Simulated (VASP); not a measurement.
# CaHg (Pm-3m) in VASP: a series of runs

Runs on CaHg. Level: PBEsol. Tasks: single point.

Everything below comes from runs of VASP 6.6.1. Logs are shortened: lines on timing, memory, paths and dates and some standing lists are left out, and cuts for length are marked.

### Step 1. The cell of the first run

It takes space group Pm-3m (No. 221, cubic). Conventional cell: a = 3.464 Å, b = 3.464 Å, c = 3.464 Å, α = 90.00°, β = 90.00°, γ = 90.00°. Within 3.9 Å of Ca (site symmetry m-3m) lie 8 Hg at 3.00 Å and 6 Ca at 3.46 Å. Hg (site symmetry m-3m) has 8 Ca at 3.00 Å and 6 Hg at 3.46 Å within 3.9 Å.

### Step 2. Single point, PBEsol

File INCAR:

```
ALGO     = Normal         # electronic algorithm
EDIFF    = 1E-7           # SCF threshold, eV
ENCUT    = 520            # plane-wave cutoff, eV
GGA      = PS             # functional
ISIF     = 2              # what is computed and relaxed
ISMEAR   = -1             # smearing method
LASPH    = T              # aspherical terms in the spheres
LCHARG   = F              # write CHGCAR
LREAL    = F              # projectors in reciprocal space
LWAVE    = F              # write WAVECAR
NBANDS   = 18             # bands
NELM     = 60             # most SCF steps
PREC     = Accurate       # precision mode
SIGMA    = 0.1            # smearing width, eV
```

File KPOINTS:

```
k-points
0
Gamma
  12 12 12
```

File POSCAR:

```
CaHg
1.0
    3.4636799033      0.0000000000      0.0000000000
    0.0000000000      3.4636799033      0.0000000000
    0.0000000000      0.0000000000      3.4636799033
Ca Hg
1 1
Direct
    0.0000000000      0.0000000000      0.0000000000
    0.5000000000      0.5000000000      0.5000000000
```

Potentials or basis: VASP PAW PBE potentials, release 64 (Ca_sv, Hg).

Launch:

```bash
> cat potpaw_PBE.64/Ca_sv/POTCAR potpaw_PBE.64/Hg/POTCAR > POTCAR
> mpirun -np 1 vasp_std > vasp.out
```

OUTCAR:

```text
EDIFF = 1E-7
   ENCUT = 520
   GGA = PS
   ISIF = 2
   ISMEAR = -1
   LASPH = T
   LREAL = F
   NELM = 60
   PREC = Accurate

 ion  position               nearest neighbor table
   1  0.000  0.000  0.000-   2 3.00   2 3.00   2 3.00   2 3.00   2 3.00   2 3.00   2 3.00   2 3.00

   2  0.500  0.500  0.500-   1 3.00   1 3.00   1 3.00   1 3.00   1 3.00   1 3.00   1 3.00   1 3.00

  LATTYP: Found a simple cubic cell.
 ALAT       =     3.4636799033

  Lattice vectors:

 A1 = (   3.4636799033,   0.0000000000,   0.0000000000)
 A2 = (   0.0000000000,   3.4636799033,   0.0000000000)
 A3 = (   0.0000000000,   0.0000000000,   3.4636799033)

Analysis of symmetry for initial positions (statically):
=====================================================================
 Subroutine PRICEL returns:
 Original cell was already a primitive cell.

 Routine SETGRP: Setting up the symmetry group for a
 simple cubic supercell.

 Subroutine GETGRP returns: Found 48 space group operations
 (whereof 48 operations were pure point group operations)
 out of a pool of 48 trial point group operations.

The static configuration has the point symmetry O_h .

Analysis of symmetry for dynamics (positions and initial velocities):
=====================================================================
 Subroutine PRICEL returns:
 Original cell was already a primitive cell.

 Routine SETGRP: Setting up the symmetry group for a
 simple cubic supercell.

 Subroutine GETGRP returns: Found 48 space group operations
 (whereof 48 operations were pure point group operations)
 out of a pool of 48 trial point group operations.

The dynamic configuration has the point symmetry O_h .

 Subroutine INISYM returns: Found 48 space group operations
 (whereof 48 operations are pure point group operations),
 and found     1 'primitive' translations

----------------------------------------------------------------------------------------

                                     Primitive cell

  volume of cell :      41.5540

  direct lattice vectors                    reciprocal lattice vectors
     3.463679903  0.000000000  0.000000000     0.288710282  0.000000000  0.000000000
     0.000000000  3.463679903  0.000000000     0.000000000  0.288710282  0.000000000
[... 80 lines left out ...]
   LNONCOLLINEAR =      F non collinear calculations
   LSORBIT =      F    spin-orbit coupling
   LASPH  =      T    aspherical Exc in radial PAW
   ENCUT  =  520.0 eV  38.22 Ry    6.18 a.u.   6.44  6.44  6.44*2*pi/ulx,y,z
   NELM   =     60;   NELMIN=  2; NELMDL= -5     # of ELM steps
   EDIFF  = 0.1E-06   stopping-criterion for ELM
   LREAL  =      F    real-space projection
   EDIFFG = 0.1E-05   stopping-criterion for IOM
   NSW    =      0    number of steps for IOM
   IBRION =     -1    ionic relax: 0-MD 1-quasi-New 2-CG
   NFREE  =      0    steps in history (QN), initial steepest desc. (CG)
   ISIF   =      2    stress and relaxation
   ISYM   =      2    0-nonsym 1-usesym 2-fastsym
   POTIM  = 0.5000    time-step for ionic-motion
   TEBEG  =    0.0;   TEEND  =   0.0 temperature during run
   PSTRESS=    0.0 pullay stress
   NELECT =      22.0000    total number of electrons
   NUPDOWN=      -1.0000    fix difference up-down
   EMIN   =  10.00;   EMAX   =-10.00  energy-range for DOS
   EFERMI =   0.00;   METHOD = LEGACY
   ISMEAR =    -1;   SIGMA  =   0.10  broadening in eV -4-tet -1-fermi 0-gaus
   EFERMI_NEDOS =   21; number of points for ismear=-14 and -15
   IALGO  =     38    algorithm
   IMIX   =      4    mixing-type and parameters
     AMIX     =   0.40;   BMIX     =  1.00
     AMIX_MAG =   1.60;   BMIX_MAG =  1.00
  volume/ion in A,a.u.               =      20.78       140.21
  Fermi-wavevector in a.u.,A,eV,Ry     =   1.324376  2.502708 23.864236  1.753972
  Thomas-Fermi vector in A             =   2.453915
   LORBIT       =      0    0 simple, 1 ext, 2 COOP (PROOUT), +10 PAW based schemes
   GGA     = PS    functional components
   LHFCALC =     F    Hartree Fock is set to
   AEXX    =    0.0000 exact exchange contribution
   IVDW    =     0    specifies the selected vdW correction
   LEPSILON=     F    determine dielectric tensor
   LRPA    =     F    only Hartree local field effects (RPA)
 non-spin polarized calculation
  energy-cutoff  :      520.00
  volume of cell :       41.55
 maximum number of plane-waves:      1141
 NGX is ok and might be reduce to    28
   NGX = 13   NGY = 13   NGZ = 13

 number of electron      21.9999997 magnetization

 Free energy of the ion-electron system (eV)
  ---------------------------------------------------
  ext. energy  EPLUGINS =         0.00000000
  ---------------------------------------------------
  free energy    TOTEN  =        -3.56212656 eV

  energy without entropy =       -3.53163086  energy(sigma->0) =       -3.54687871

 E-fermi :   4.7552     XC(G=0): -11.0955

 val. band max:        4.7190751179   @ k =   0.3333   0.3333   0.2500
 cond. band min:       4.8021393464   @ k =   0.4167   0.3333   0.2500
 fundamental gap:      0.0830642285
 Fermi energy:         4.7552095371

 k-point     1 :       0.0000    0.0000    0.0000
  band No.  band energies     occupation
      1     -35.7675      2.00000
      2     -16.8187      2.00000
      3     -16.8187      2.00000
      4     -16.8187      2.00000
      5      -3.7168      2.00000
      6      -3.5595      2.00000
[... 481 lines left out ...]
      5      -3.3634      2.00000
      6      -3.3183      2.00000
[... 10 lines left out ...]
     17      11.9375      0.00000
     18      13.6421      0.00000

 [... further k-points ...]

------------------------ aborting loop because EDIFF is reached ----------------------------------------

  FORCE on cell =-STRESS in cart. coord.  units (eV):
  Direction    XX          YY          ZZ          XY          YZ          ZX
  --------------------------------------------------------------------------------------
  -------------------------------------------------------------------------------------
  Total        3.9525812      3.9525812      3.9525812      0.0000000      0.0000000      0.0000000
  in kB      152.3976027    152.3976027    152.3976027      0.0000000      0.0000000      0.0000000
  external PRESSURE =     152.3976027 kB  Pullay stress =       0.0000000 kB

 VOLUME and BASIS-vectors are now :
 -----------------------------------------------------------------------------
  energy-cutoff  :      520.00
  volume of cell :       41.55
      direct lattice vectors                 reciprocal lattice vectors
     3.463679903  0.000000000  0.000000000     0.288710282  0.000000000  0.000000000
     0.000000000  3.463679903  0.000000000     0.000000000  0.288710282  0.000000000
     0.000000000  0.000000000  3.463679903     0.000000000  0.000000000  0.288710282

 POSITION                                       TOTAL-FORCE (eV/Angst)
 -----------------------------------------------------------------------------------
      0.00000      0.00000      0.00000         0.000000      0.000000      0.000000
      1.73184      1.73184      1.73184         0.000000      0.000000      0.000000
 -----------------------------------------------------------------------------------
    total drift:                                0.000000      0.000000      0.000000

  FREE ENERGIE OF THE ION-ELECTRON SYSTEM (eV)
  ---------------------------------------------------
  free  energy   TOTEN  =        -3.5621265554 eV

  energy  without entropy=       -3.5316308636  energy(sigma->0) =       -3.54687871
```

OSZICAR:

```text
N       E                     dE             d eps       ncg     rms          rms(c)
DAV:   1     0.181909382228E+03    0.18191E+03   -0.11506E+04  3024   0.123E+03
DAV:   2     0.882500249134E+00   -0.18103E+03   -0.17556E+03  3140   0.334E+02
DAV:   3    -0.407859828728E+01   -0.49611E+01   -0.49261E+01  3946   0.578E+01
DAV:   4    -0.422583367204E+01   -0.14724E+00   -0.14685E+00  4040   0.702E+00
DAV:   5    -0.422759637652E+01   -0.17627E-02   -0.17623E-02  3688   0.699E-01    0.500E+00
DAV:   6    -0.359538770621E+01    0.63221E+00   -0.19764E+00  3612   0.128E+01    0.304E+00
DAV:   7    -0.357385977184E+01    0.21528E-01   -0.83515E-02  3260   0.242E+00    0.161E+00
DAV:   8    -0.356232364206E+01    0.11536E-01   -0.93095E-03  3590   0.105E+00    0.116E-01
DAV:   9    -0.356212340788E+01    0.20023E-03   -0.55081E-04  4502   0.189E-01    0.471E-02
DAV:  10    -0.356212508953E+01   -0.16817E-05   -0.33872E-05  3602   0.438E-02    0.105E-02
DAV:  11    -0.356212619994E+01   -0.11104E-05   -0.71159E-06  4470   0.161E-02    0.433E-03
DAV:  12    -0.356212660465E+01   -0.40471E-06   -0.48091E-07  3418   0.663E-03    0.782E-04
DAV:  13    -0.356212655542E+01    0.49224E-07   -0.21409E-08  1806   0.144E-03
   1 F= -.35621266E+01 E0= -.35468787E+01  d E =-.304957E-01
```

stdout:

```text
POSCAR found type information on POSCAR CaHg
 POSCAR found :  2 types and       2 ions
 scaLAPACK will be used
 -----------------------------------------------------------------------------
|                                                                             |
|                                                                             |
|     You enforced a specific xc type in the INCAR file but a different       |
|     I HOPE YOU KNOW WHAT YOU ARE DOING!                                     |
|                                                                             |
 -----------------------------------------------------------------------------

 LDA part: xc-table for (Slater+PW92), standard interpolation
 POSCAR, INCAR and KPOINTS ok, starting setup
 FFT: planning ... GRIDC
 FFT: planning ... GRID_SOFT
 FFT: planning ... GRID
 WAVECAR not read
 entering main loop
```

Wall time 21 s (1 thread of Intel Xeon 6975P-C (Granite Rapids), shared host); peak memory 0.2 GiB.

What came out:

```
Free energy            : -3.5621 eV
Pressure               : 15.2 GPa
Band gap on the k mesh : zero (bands 11 and 12 overlap by 3.20 eV)
```

Levels at points of the mesh, in eV from the Fermi level:
```
           k point  band 8  band 9  band 10  band 11  band 12  band 13  band 14  band 15
(0.00, 0.00, 0.00)   -7.43   -7.43    -7.43     1.91     1.91     5.30     5.30     5.30
(0.50, 0.00, 0.00)   -7.61   -7.35    -4.99    -3.32     1.55     2.42     2.42     5.03
(0.50, 0.50, 0.00)   -7.76   -6.94    -4.13    -0.43    -0.43     2.14     4.48     4.48
(0.50, 0.50, 0.50)   -6.92   -6.92    -1.30    -1.30    -1.30    -1.13     6.19     6.19
```

Caveat: the cell stands under pressure; the PAW data sets were made with another functional, which shifts forces and pressure a little; spin-orbit coupling is left out, which moves the levels of the heavy elements.

### Step 3. Single point, PBEsol

This run uses another cell than the first one, of 21.89 Å³/atom.

File INCAR:

```
ALGO = Normal
EDIFF = 1E-6
ENCUT = 520
GGA = PS
ISIF = 2
ISMEAR = -1
LASPH = True
LCHARG = False
LREAL = False
LWAVE = False
NBANDS = 18
NELM = 60
PREC = Accurate
SIGMA = 0.1
```

KPOINTS is that of step 2.

File POSCAR:

```
CaHg
1.0
    3.5247038565      0.0000000000      0.0000000000
    0.0000000000      3.5247038565      0.0000000000
    0.0000000000      0.0000000000      3.5247038565
Ca Hg
1 1
Direct
    0.0000000000      0.0000000000      0.0000000000
    0.5000000000      0.5000000000      0.5000000000
```

Potentials or basis: VASP PAW PBE potentials, release 64 (Ca_sv, Hg).

Launch:

```bash
> cat potpaw_PBE.64/Ca_sv/POTCAR potpaw_PBE.64/Hg/POTCAR > POTCAR
> mpirun -np 1 vasp_std > vasp.out
```

Run time: 20 s. Hardware: 1 thread of Intel Xeon 6975P-C (Granite Rapids), shared host; peak memory 0.2 GiB.

Results (log left out):

| Item | Value |
| --- | --- |
| Free energy | -3.7393 eV |
| Pressure | 10.2 GPa |
| Band gap on the k mesh | zero (bands 11 and 12 overlap by 3.04 eV) |

Levels at points of the mesh, in eV from the Fermi level:
| k point | band 7 | band 8 | band 9 | band 10 | band 11 | band 12 | band 13 | band 14 | band 15 | band 16 |
| --- | --- | --- | --- | --- | --- | --- | --- | --- | --- | --- |
| (0.00, 0.00, 0.00) | -8.10 | -7.31 | -7.31 | -7.31 | 1.89 | 1.89 | 5.12 | 5.12 | 5.12 | 5.23 |
| (0.50, 0.00, 0.00) | -7.48 | -7.48 | -7.25 | -4.99 | -3.20 | 1.61 | 2.41 | 2.41 | 4.88 | 5.91 |
| (0.50, 0.50, 0.00) | -7.61 | -7.61 | -6.88 | -4.09 | -0.45 | -0.45 | 2.04 | 4.33 | 4.33 | 5.86 |
| (0.50, 0.50, 0.50) | -7.77 | -6.86 | -6.86 | -1.30 | -1.15 | -1.15 | -1.15 | 5.96 | 5.96 | 6.28 |

Caveat: the cell stands under pressure; the PAW data sets were made with another functional, which shifts forces and pressure a little; spin-orbit coupling is left out, which moves the levels of the heavy elements.

### Step 4. Single point, PBEsol

This run uses another cell than the first one, of 22.75 Å³/atom.

File INCAR:

```
SYSTEM = CaHg
PREC = Accurate
ENCUT = 520
EDIFF = 1E-7
ISMEAR = -1
SIGMA = 0.1
LREAL = .False.
LASPH = .True.
NELM = 60
ALGO = Normal
ISIF = 2
LWAVE = .False.
LCHARG = .True.
GGA = PS
LELF = .True.
LVHAR = .True.
NBANDS = 18
```

File KPOINTS:

```
Automatic mesh
0
Gamma
  12 12 12
  0 0 0
```

File POSCAR:

```
CaHg
1.0
    3.5698078220      0.0000000000      0.0000000000
    0.0000000000      3.5698078220      0.0000000000
    0.0000000000      0.0000000000      3.5698078220
Ca Hg
1 1
Direct
    0.0000000000      0.0000000000      0.0000000000
    0.5000000000      0.5000000000      0.5000000000
```

Launch:

```bash
> cat potpaw_PBE.64/Ca_sv/POTCAR potpaw_PBE.64/Hg/POTCAR > POTCAR
> mpirun -np 1 vasp_std > vasp.out
```

Run time: 22 s. Hardware: 1 thread of Intel Xeon 6975P-C (Granite Rapids), shared host; peak memory 0.21 GiB.

The run converged. Its results:

- Free energy: -3.8318 eV
- Pressure: 7.1 GPa
- Band gap on the k mesh: zero (bands 11 and 12 overlap by 2.92 eV)

Levels at points of the mesh, in eV from the Fermi level:
| k point | band 9 | band 10 | band 11 | band 12 | band 13 | band 14 |
| --- | --- | --- | --- | --- | --- | --- |
| (0.00, 0.00, 0.00) | -7.24 | -7.24 | 1.87 | 1.87 | 4.98 | 4.98 |
| (0.50, 0.00, 0.00) | -7.18 | -4.98 | -3.12 | 1.65 | 2.39 | 2.39 |
| (0.50, 0.50, 0.00) | -6.83 | -4.06 | -0.46 | -0.46 | 1.96 | 4.21 |
| (0.50, 0.50, 0.50) | -6.81 | -1.41 | -1.05 | -1.05 | -1.05 | 5.80 |

Caveat: the cell stands under pressure; the PAW data sets were made with another functional, which shifts forces and pressure a little; spin-orbit coupling is left out, which moves the levels of the heavy elements.

### Step 5. Single point, PBEsol

This run uses another cell than the first one, of 23.79 Å³/atom.

File INCAR:

```
SYSTEM = CaHg
  ALGO = Normal
  EDIFF = 1E-6
  ENCUT = 520
  GGA = PS
  ISIF = 2
  ISMEAR = -1
  LASPH = .TRUE.
  LCHARG = .FALSE.
  LREAL = .FALSE.
  LWAVE = .FALSE.
  NBANDS = 18
  NELM = 80
  PREC = Accurate
  SIGMA = 0.1
```

File KPOINTS:

```
k-points
0
G
  12 12 12
  0 0 0
```

File POSCAR:

```
CaHg
1.0
    3.6236728336      0.0000000000      0.0000000000
    0.0000000000      3.6236728336      0.0000000000
    0.0000000000      0.0000000000      3.6236728336
Ca Hg
1 1
Direct
    0.0000000000      0.0000000000      0.0000000000
    0.5000000000      0.5000000000      0.5000000000
```

Launch:

```bash
> cat potpaw_PBE.64/Ca_sv/POTCAR potpaw_PBE.64/Hg/POTCAR > POTCAR
> mpirun -np 1 vasp_std > vasp.out
```

Run time: 20 s. Hardware: 1 thread of Intel Xeon 6975P-C (Granite Rapids), shared host; peak memory 0.21 GiB.

It converged, with:

* Free energy: -3.9055 eV
* Pressure: 4.1 GPa
* Band gap on the k mesh: zero (bands 11 and 12 overlap by 2.79 eV)

Levels at points of the mesh, in eV from the Fermi level:
| k point | band 9 | band 10 | band 11 | band 12 | band 13 | band 14 |
| --- | --- | --- | --- | --- | --- | --- |
| (0.00, 0.00, 0.00) | -7.15 | -7.15 | 1.84 | 1.84 | 4.82 | 4.82 |
| (0.50, 0.00, 0.00) | -7.10 | -4.96 | -3.03 | 1.68 | 2.37 | 2.37 |
| (0.50, 0.50, 0.00) | -6.78 | -4.02 | -0.47 | -0.47 | 1.88 | 4.08 |
| (0.50, 0.50, 0.50) | -6.76 | -1.53 | -0.95 | -0.95 | -0.95 | 5.60 |

Caveat: the cell stands under pressure; the PAW data sets were made with another functional, which shifts forces and pressure a little; spin-orbit coupling is left out, which moves the levels of the heavy elements.

(Part 1 of 2 ends here.)
